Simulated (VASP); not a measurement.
# HfRh3 (Pm-3m) in VASP: further runs

One crystal, HfRh3, is run at these levels: PBE; tasks: single point.

All numbers are computed with VASP 6.6.1; they aren't measurements. Logs are shortened: lines on timing, memory, paths and dates and some standing lists are left out, and cuts for length are marked.

**1. The crystal as given**

The structure is cubic, space group Pm-3m (No. 221). Conventional cell: a = 3.911 Å, b = 3.911 Å, c = 3.911 Å, α = 90.00°, β = 90.00°, γ = 90.00°. Hf (site symmetry m-3m) is surrounded by 12 Rh at 2.77 Å. Rh (site symmetry 4/mmm) has 4 Hf at 2.77 Å and 8 Rh at 2.77 Å as nearest neighbours.

**2. Single point, PBE**

File INCAR:

```
SYSTEM = HfRh3
ALGO     = Normal         ! electronic algorithm
EDIFF    = 1E-6           ! SCF threshold, eV
ENCUT    = 520            ! plane-wave cutoff, eV
GGA      = PE             ! functional
ISIF     = 2              ! what is computed and relaxed
ISMEAR   = -1             ! smearing method
LASPH    = .TRUE.         ! aspherical terms in the spheres
LCHARG   = .FALSE.        ! write CHGCAR
LREAL    = .FALSE.        ! projectors in reciprocal space
LWAVE    = .FALSE.        ! write WAVECAR
NBANDS   = 36             ! bands
NELM     = 100            ! most SCF steps
PREC     = Accurate       ! precision mode
SIGMA    = 0.1            ! smearing width, eV
```

File KPOINTS:

```
k-points
0
G
  6 6 6
  0 0 0
```

File POSCAR:

```
HfRh3
1.0
    3.9110000000      0.0000000000      0.0000000000
    0.0000000000      3.9110000000      0.0000000000
    0.0000000000      0.0000000000      3.9110000000
Hf Rh
1 3
Direct
    0.0000000000      0.0000000000      0.0000000000
    0.0000000000      0.5000000000      0.5000000000
    0.5000000000      0.0000000000      0.5000000000
    0.5000000000      0.5000000000      0.0000000000
```

Potentials or basis: VASP PAW PBE potentials, release 64 (Hf_pv, Rh_pv).

The run is started by

```sh
$ cat potpaw_PBE.64/Hf_pv/POTCAR potpaw_PBE.64/Rh_pv/POTCAR > POTCAR
$ mpirun -np 1 vasp_std > vasp.out
```

OUTCAR:

```text
SYSTEM = HfRh3
   EDIFF = 1E-6
   ENCUT = 520
   GGA = PE
   ISIF = 2
   ISMEAR = -1
   LASPH = .TRUE.
   LREAL = .FALSE.
   NELM = 100
   PREC = Accurate

 ion  position               nearest neighbor table
   1  0.000  0.000  0.000-   2 2.77   3 2.77   4 2.77   2 2.77   3 2.77   2 2.77   4 2.77   2 2.77
                             3 2.77   4 2.77   3 2.77   4 2.77
   2  0.000  0.500  0.500-   1 2.77   3 2.77   4 2.77   1 2.77   4 2.77   1 2.77   3 2.77   1 2.77
                             3 2.77   4 2.77   4 2.77   3 2.77
   3  0.500  0.000  0.500-   1 2.77   2 2.77   4 2.77   1 2.77   4 2.77   2 2.77   4 2.77   4 2.77
                             1 2.77   2 2.77   1 2.77   2 2.77
   4  0.500  0.500  0.000-   1 2.77   2 2.77   3 2.77   2 2.77   3 2.77   1 2.77   3 2.77   3 2.77
                             1 2.77   2 2.77   2 2.77   1 2.77

  LATTYP: Found a simple cubic cell.
 ALAT       =     3.9110000000

  Lattice vectors:

 A1 = (   3.9110000000,   0.0000000000,   0.0000000000)
 A2 = (   0.0000000000,   3.9110000000,   0.0000000000)
 A3 = (   0.0000000000,   0.0000000000,   3.9110000000)

Analysis of symmetry for initial positions (statically):
=====================================================================
 Subroutine PRICEL returns:
 Original cell was already a primitive cell.

 Routine SETGRP: Setting up the symmetry group for a
 simple cubic supercell.

 Subroutine GETGRP returns: Found 48 space group operations
 (whereof 48 operations were pure point group operations)
 out of a pool of 48 trial point group operations.

The static configuration has the point symmetry O_h .

Analysis of symmetry for dynamics (positions and initial velocities):
=====================================================================
 Subroutine PRICEL returns:
 Original cell was already a primitive cell.

 Routine SETGRP: Setting up the symmetry group for a
 simple cubic supercell.

 Subroutine GETGRP returns: Found 48 space group operations
 (whereof 48 operations were pure point group operations)
 out of a pool of 48 trial point group operations.

The dynamic configuration has the point symmetry O_h .

 Subroutine INISYM returns: Found 48 space group operations
 (whereof 48 operations are pure point group operations),
 and found     1 'primitive' translations

----------------------------------------------------------------------------------------

                                     Primitive cell

  volume of cell :      59.8223

  direct lattice vectors                    reciprocal lattice vectors
     3.911000000  0.000000000  0.000000000     0.255689082  0.000000000  0.000000000
     0.000000000  3.911000000  0.000000000     0.000000000  0.255689082  0.000000000
     0.000000000  0.000000000  3.911000000     0.000000000  0.000000000  0.255689082

  length of vectors
     3.911000000  3.911000000  3.911000000     0.255689082  0.255689082  0.255689082

  position of ions in fractional coordinates (direct lattice)
     0.000000000  0.000000000  0.000000000
     0.000000000  0.500000000  0.500000000
     0.500000000  0.000000000  0.500000000
     0.500000000  0.500000000  0.000000000

  ion indices of the primitive-cell ions
   primitive index   ion index
                 1           1
                 2           2
                 3           3
                 4           4

----------------------------------------------------------------------------------------

 KPOINTS: k-points

Automatic generation of k-mesh.
 Grid dimensions read from file:
 generate k-points for:    6    6    6

 Generating k-lattice:

  Cartesian coordinates                     Fractional coordinates (reciprocal lattice)
     0.042614847  0.000000000  0.000000000     0.166666667  0.000000000  0.000000000
     0.000000000  0.042614847  0.000000000     0.000000000  0.166666667  0.000000000
     0.000000000  0.000000000  0.042614847     0.000000000  0.000000000  0.166666667

  Length of vectors
     0.042614847  0.042614847  0.042614847

  Shift w.r.t. Gamma in fractional coordinates (k-lattice)
     0.000000000  0.000000000  0.000000000

 Subroutine IBZKPT returns following result:
 ===========================================

 Found     20 irreducible k-points:

 Following reciprocal coordinates:
            Coordinates               Weight
  0.000000  0.000000  0.000000      1.000000
  0.166667  0.000000  0.000000      6.000000
  0.333333  0.000000  0.000000      6.000000
  0.500000  0.000000  0.000000      3.000000
  0.166667  0.166667  0.000000     12.000000
  0.333333  0.166667  0.000000     24.000000
[... 12 lines left out ...]
  0.500000  0.500000  0.333333      6.000000
  0.500000  0.500000  0.500000      1.000000
   k-points           NKPTS =     20   k-points in BZ     NKDIM =     20   number of bands    NBANDS=     36
   number of dos      NEDOS =    301   number of ions     NIONS =      4
   total plane-waves  NPLWV =  27000
   dimension x,y,z NGX =    30 NGY =   30 NGZ =   30
   dimension x,y,z NGXF=    60 NGYF=   60 NGZF=   60
   ions per type =               1   3
   NGX,Y,Z   is equivalent  to a cutoff of  12.75, 12.75, 12.75 a.u.
   NGXF,Y,Z  is equivalent  to a cutoff of  25.50, 25.50, 25.50 a.u.
 SYSTEM =  HfRh3
   PREC   = accura    normal or accurate (medium, high low for compatibility)
   ISTART =      0    job   : 0-new  1-cont  2-samecut
   ICHARG =      2    charge: 1-file 2-atom 10-const
   ISPIN  =      1    spin polarized calculation?
   LNONCOLLINEAR =      F non collinear calculations
   LSORBIT =      F    spin-orbit coupling
   LASPH  =      T    aspherical Exc in radial PAW
   ENCUT  =  520.0 eV  38.22 Ry    6.18 a.u.   7.27  7.27  7.27*2*pi/ulx,y,z
   NELM   =    100;   NELMIN=  2; NELMDL= -5     # of ELM steps
   EDIFF  = 0.1E-05   stopping-criterion for ELM
   LREAL  =      F    real-space projection
   EDIFFG = 0.1E-04   stopping-criterion for IOM
   NSW    =      0    number of steps for IOM
   IBRION =     -1    ionic relax: 0-MD 1-quasi-New 2-CG
   NFREE  =      0    steps in history (QN), initial steepest desc. (CG)
   ISIF   =      2    stress and relaxation
   ISYM   =      2    0-nonsym 1-usesym 2-fastsym
   POTIM  = 0.5000    time-step for ionic-motion
   TEBEG  =    0.0;   TEEND  =   0.0 temperature during run
   PSTRESS=    0.0 pullay stress
   NELECT =      55.0000    total number of electrons
   NUPDOWN=      -1.0000    fix difference up-down
   EMIN   =  10.00;   EMAX   =-10.00  energy-range for DOS
   EFERMI =   0.00;   METHOD = LEGACY
   ISMEAR =    -1;   SIGMA  =   0.10  broadening in eV -4-tet -1-fermi 0-gaus
   EFERMI_NEDOS =   21; number of points for ismear=-14 and -15
   IALGO  =     38    algorithm
   IMIX   =      4    mixing-type and parameters
     AMIX     =   0.40;   BMIX     =  1.00
     AMIX_MAG =   1.60;   BMIX_MAG =  1.00
  volume/ion in A,a.u.               =      14.96       100.93
  Fermi-wavevector in a.u.,A,eV,Ry     =   1.591871  3.008200 34.477894  2.534054
  Thomas-Fermi vector in A             =   2.690344
   LORBIT       =      0    0 simple, 1 ext, 2 COOP (PROOUT), +10 PAW based schemes
   GGA     = PE    functional components
   LHFCALC =     F    Hartree Fock is set to
   AEXX    =    0.0000 exact exchange contribution
   IVDW    =     0    specifies the selected vdW correction
   LEPSILON=     F    determine dielectric tensor
   LRPA    =     F    only Hartree local field effects (RPA)
 non-spin polarized calculation
  energy-cutoff  :      520.00
  volume of cell :       59.82
 maximum number of plane-waves:      1640
 NGX is ok and might be reduce to    30
   NGX = 15   NGY = 15   NGZ = 15

 number of electron      55.0000001 magnetization

 Free energy of the ion-electron system (eV)
  ---------------------------------------------------
  ext. energy  EPLUGINS =         0.00000000
  ---------------------------------------------------
  free energy    TOTEN  =       -34.70140718 eV

  energy without entropy =      -34.57915684  energy(sigma->0) =      -34.64028201

 E-fermi :   9.7427     XC(G=0): -13.4404

 val. band max:        9.7321068855   @ k =   0.5000   0.0000   0.0000
 cond. band min:       9.7669480369   @ k =   0.3333   0.1667   0.1667
 fundamental gap:      0.0348411514
 Fermi energy:         9.7426646886

 k-point     1 :       0.0000    0.0000    0.0000
  band No.  band energies     occupation
      1     -36.5813      2.00000
      2     -36.5813      2.00000
      3     -36.5813      2.00000
      4     -36.3667      2.00000
      5     -36.3667      2.00000
      6     -36.3667      2.00000
[... 28 lines left out ...]
     35      15.7775      0.00000
     36      15.7775      0.00000

 k-point     2 :       0.1667    0.0000    0.0000
  band No.  band energies     occupation
      1     -36.5668      2.00000
      2     -36.5668      2.00000
      3     -36.5577      2.00000
      4     -36.3713      2.00000
      5     -36.3713      2.00000
      6     -36.3681      2.00000
[... 28 lines left out ...]
     35      16.4707      0.00000
     36      16.4707      0.00000

 k-point     3 :       0.3333    0.0000    0.0000
  band No.  band energies     occupation
      1     -36.5314      2.00000
      2     -36.5314      2.00000
      3     -36.4939      2.00000
      4     -36.3862      2.00000
      5     -36.3862      2.00000
      6     -36.3710      2.00000
[... 28 lines left out ...]
     35      18.2661      0.00000
     36      18.2661      0.00000
[... 586 lines left out ...]
 k-point    19 :       0.5000    0.5000    0.3333
  band No.  band energies     occupation
      1     -36.6406      2.00000
      2     -36.5691      2.00000
      3     -36.5481      2.00000
      4     -36.5481      2.00000
      5     -36.2591      2.00000
      6     -36.2591      2.00000
[... 28 lines left out ...]
     35      14.5903      0.00000
     36      15.6671      0.00000

 k-point    20 :       0.5000    0.5000    0.5000
  band No.  band energies     occupation
      1     -36.6683      2.00000
      2     -36.5710      2.00000
      3     -36.5710      2.00000
      4     -36.5710      2.00000
      5     -36.2373      2.00000
      6     -36.2373      2.00000
[... 28 lines left out ...]
     35      15.0140      0.00000
     36      15.0140      0.00000

------------------------ aborting loop because EDIFF is reached ----------------------------------------

  FORCE on cell =-STRESS in cart. coord.  units (eV):
  Direction    XX          YY          ZZ          XY          YZ          ZX
  --------------------------------------------------------------------------------------
  -------------------------------------------------------------------------------------
  Total        2.0623606      2.0623606      2.0623606     -0.0000000     -0.0000000     -0.0000000
  in kB       55.2346667     55.2346667     55.2346667     -0.0000000     -0.0000000     -0.0000000
  external PRESSURE =      55.2346667 kB  Pullay stress =       0.0000000 kB

 VOLUME and BASIS-vectors are now :
 -----------------------------------------------------------------------------
  energy-cutoff  :      520.00
  volume of cell :       59.82
      direct lattice vectors                 reciprocal lattice vectors
     3.911000000  0.000000000  0.000000000     0.255689082  0.000000000  0.000000000
     0.000000000  3.911000000  0.000000000     0.000000000  0.255689082  0.000000000
     0.000000000  0.000000000  3.911000000     0.000000000  0.000000000  0.255689082

 POSITION                                       TOTAL-FORCE (eV/Angst)
 -----------------------------------------------------------------------------------
      0.00000      0.00000      0.00000         0.000000      0.000000      0.000000
      0.00000      1.95550      1.95550         0.000000      0.000000      0.000000
      1.95550      0.00000      1.95550         0.000000      0.000000      0.000000
      1.95550      1.95550      0.00000         0.000000      0.000000      0.000000
 -----------------------------------------------------------------------------------
    total drift:                                0.000000      0.000000     -0.000000

  FREE ENERGIE OF THE ION-ELECTRON SYSTEM (eV)
  ---------------------------------------------------
  free  energy   TOTEN  =       -34.7014071815 eV

  energy  without entropy=      -34.5791568409  energy(sigma->0) =      -34.64028201
```

Wall time 42 s (1 thread of Intel Xeon Platinum 8259CL at 2.50GHz (Skylake/Cascade Lake), shared host); peak memory 0.18 GiB.

What came out:

| Property | Result |
| --- | --- |
| Free energy | -34.7014 eV |
| Pressure | 5.5 GPa |
| Band gap on the k mesh | none (metal or under the smearing width) |

Levels at points of the mesh, in eV from the Fermi level:
| k point | band 25 | band 26 | band 27 | band 28 | band 29 | band 30 |
| --- | --- | --- | --- | --- | --- | --- |
| (0.00, 0.00, 0.00) | 0.64 | 1.12 | 1.12 | 1.12 | 3.72 | 3.72 |
| (0.50, 0.00, 0.00) | -1.11 | -1.11 | -1.01 | -0.01 | 1.13 | 1.98 |
| (0.50, 0.50, 0.00) | -1.44 | -1.44 | -1.41 | -0.91 | -0.73 | 2.74 |
| (0.50, 0.50, 0.50) | 0.72 | 0.72 | 0.72 | 0.91 | 1.44 | 1.44 |

The run has no spin-orbit coupling, so splittings on Hf are missing.

**3. Single point, PBE**

File INCAR:

```
SYSTEM = HfRh3
PREC     = Accurate       ! precision mode
ENCUT    = 520            ! plane-wave cutoff, eV
EDIFF    = 1E-6           ! SCF threshold, eV
ISMEAR   = -1             ! smearing method
SIGMA    = 0.1            ! smearing width, eV
LREAL    = .False.        ! projectors in reciprocal space
LASPH    = .True.         ! aspherical terms in the spheres
NELM     = 60             ! most SCF steps
ALGO     = Normal         ! electronic algorithm
ISIF     = 2              ! what is computed and relaxed
LWAVE    = .False.        ! write WAVECAR
LCHARG   = .True.         ! write CHGCAR
GGA      = PE             ! functional
LELF     = .True.         ! ELF
LVHAR    = .True.       
NBANDS   = 36             ! bands
```

File KPOINTS:

```
Automatic mesh
0
Gamma
  6 6 6
  0 0 0
```

POSCAR is that of step 2.

Potentials or basis: VASP PAW PBE potentials, release 64 (Hf_pv, Rh_pv).

The run is started by

```sh
$ cat potpaw_PBE.64/Hf_pv/POTCAR potpaw_PBE.64/Rh_pv/POTCAR > POTCAR
$ mpirun -np 1 vasp_std > vasp.out
```

OUTCAR:

```text
SYSTEM = HfRh3
   PREC = Accurate
   ENCUT = 520
   EDIFF = 1E-6
   ISMEAR = -1
   LREAL = .False.
   LASPH = .True.
   NELM = 60
   ISIF = 2
   GGA = PE

 ion  position               nearest neighbor table
   1  0.000  0.000  0.000-   2 2.77   3 2.77   4 2.77   2 2.77   3 2.77   2 2.77   4 2.77   2 2.77
                             3 2.77   4 2.77   3 2.77   4 2.77
   2  0.000  0.500  0.500-   1 2.77   3 2.77   4 2.77   1 2.77   4 2.77   1 2.77   3 2.77   1 2.77
                             3 2.77   4 2.77   4 2.77   3 2.77
   3  0.500  0.000  0.500-   1 2.77   2 2.77   4 2.77   1 2.77   4 2.77   2 2.77   4 2.77   4 2.77
                             1 2.77   2 2.77   1 2.77   2 2.77
   4  0.500  0.500  0.000-   1 2.77   2 2.77   3 2.77   2 2.77   3 2.77   1 2.77   3 2.77   3 2.77
                             1 2.77   2 2.77   2 2.77   1 2.77

  LATTYP: Found a simple cubic cell.
 ALAT       =     3.9110000000

  Lattice vectors:

 A1 = (   3.9110000000,   0.0000000000,   0.0000000000)
 A2 = (   0.0000000000,   3.9110000000,   0.0000000000)
 A3 = (   0.0000000000,   0.0000000000,   3.9110000000)

Analysis of symmetry for initial positions (statically):
[... 173 lines left out ...]
 E-fermi :   9.7427     XC(G=0): -13.4404

 val. band max:        9.7321068855   @ k =   0.5000   0.0000   0.0000
 cond. band min:       9.7669480369   @ k =   0.3333   0.1667   0.1667
 fundamental gap:      0.0348411514
 Fermi energy:         9.7426646886

 k-point     1 :       0.0000    0.0000    0.0000
  band No.  band energies     occupation
      1     -36.5813      2.00000
      2     -36.5813      2.00000
      3     -36.5813      2.00000
      4     -36.3667      2.00000
      5     -36.3667      2.00000
      6     -36.3667      2.00000
[... 769 lines left out ...]
     35      15.0140      0.00000
     36      15.0140      0.00000

------------------------ aborting loop because EDIFF is reached ----------------------------------------

  FORCE on cell =-STRESS in cart. coord.  units (eV):
  Direction    XX          YY          ZZ          XY          YZ          ZX
  --------------------------------------------------------------------------------------
  -------------------------------------------------------------------------------------
  Total        2.0623606      2.0623606      2.0623606     -0.0000000     -0.0000000     -0.0000000
  in kB       55.2346667     55.2346667     55.2346667     -0.0000000     -0.0000000     -0.0000000
  external PRESSURE =      55.2346667 kB  Pullay stress =       0.0000000 kB

 VOLUME and BASIS-vectors are now :
 -----------------------------------------------------------------------------
  energy-cutoff  :      520.00
  volume of cell :       59.82
      direct lattice vectors                 reciprocal lattice vectors
     3.911000000  0.000000000  0.000000000     0.255689082  0.000000000  0.000000000
     0.000000000  3.911000000  0.000000000     0.000000000  0.255689082  0.000000000
     0.000000000  0.000000000  3.911000000     0.000000000  0.000000000  0.255689082

 POSITION                                       TOTAL-FORCE (eV/Angst)
 -----------------------------------------------------------------------------------
      0.00000      0.00000      0.00000         0.000000      0.000000      0.000000
      0.00000      1.95550      1.95550         0.000000      0.000000      0.000000
      1.95550      0.00000      1.95550         0.000000      0.000000      0.000000
      1.95550      1.95550      0.00000         0.000000      0.000000      0.000000
 -----------------------------------------------------------------------------------
    total drift:                                0.000000      0.000000     -0.000000

  FREE ENERGIE OF THE ION-ELECTRON SYSTEM (eV)
  ---------------------------------------------------
  free  energy   TOTEN  =       -34.7014071815 eV

  energy  without entropy=      -34.5791568409  energy(sigma->0) =      -34.64028201
```

It took 45 s on 1 thread of Intel Xeon Platinum 8259CL at 2.50GHz (Skylake/Cascade Lake), shared host; peak memory 0.18 GiB.

What came out:

| Property | Result |
| --- | --- |
| Free energy | -34.7014 eV |
| Pressure | 5.5 GPa |
| Band gap on the k mesh | none (metal or under the smearing width) |

Levels at points of the mesh, in eV from the Fermi level:
```tsv
k point	band 23	band 24	band 25	band 26	band 27	band 28	band 29	band 30	band 31	band 32
(0.00, 0.00, 0.00)	-0.26	-0.26	0.64	1.12	1.12	1.12	3.72	3.72	3.72	4.22
(0.50, 0.00, 0.00)	-1.54	-1.17	-1.11	-1.11	-1.01	-0.01	1.13	1.98	1.98	3.15
(0.50, 0.50, 0.00)	-2.55	-1.60	-1.44	-1.44	-1.41	-0.91	-0.73	2.74	2.74	3.16
(0.50, 0.50, 0.50)	-1.65	-1.65	0.72	0.72	0.72	0.91	1.44	1.44	1.44	3.57
```
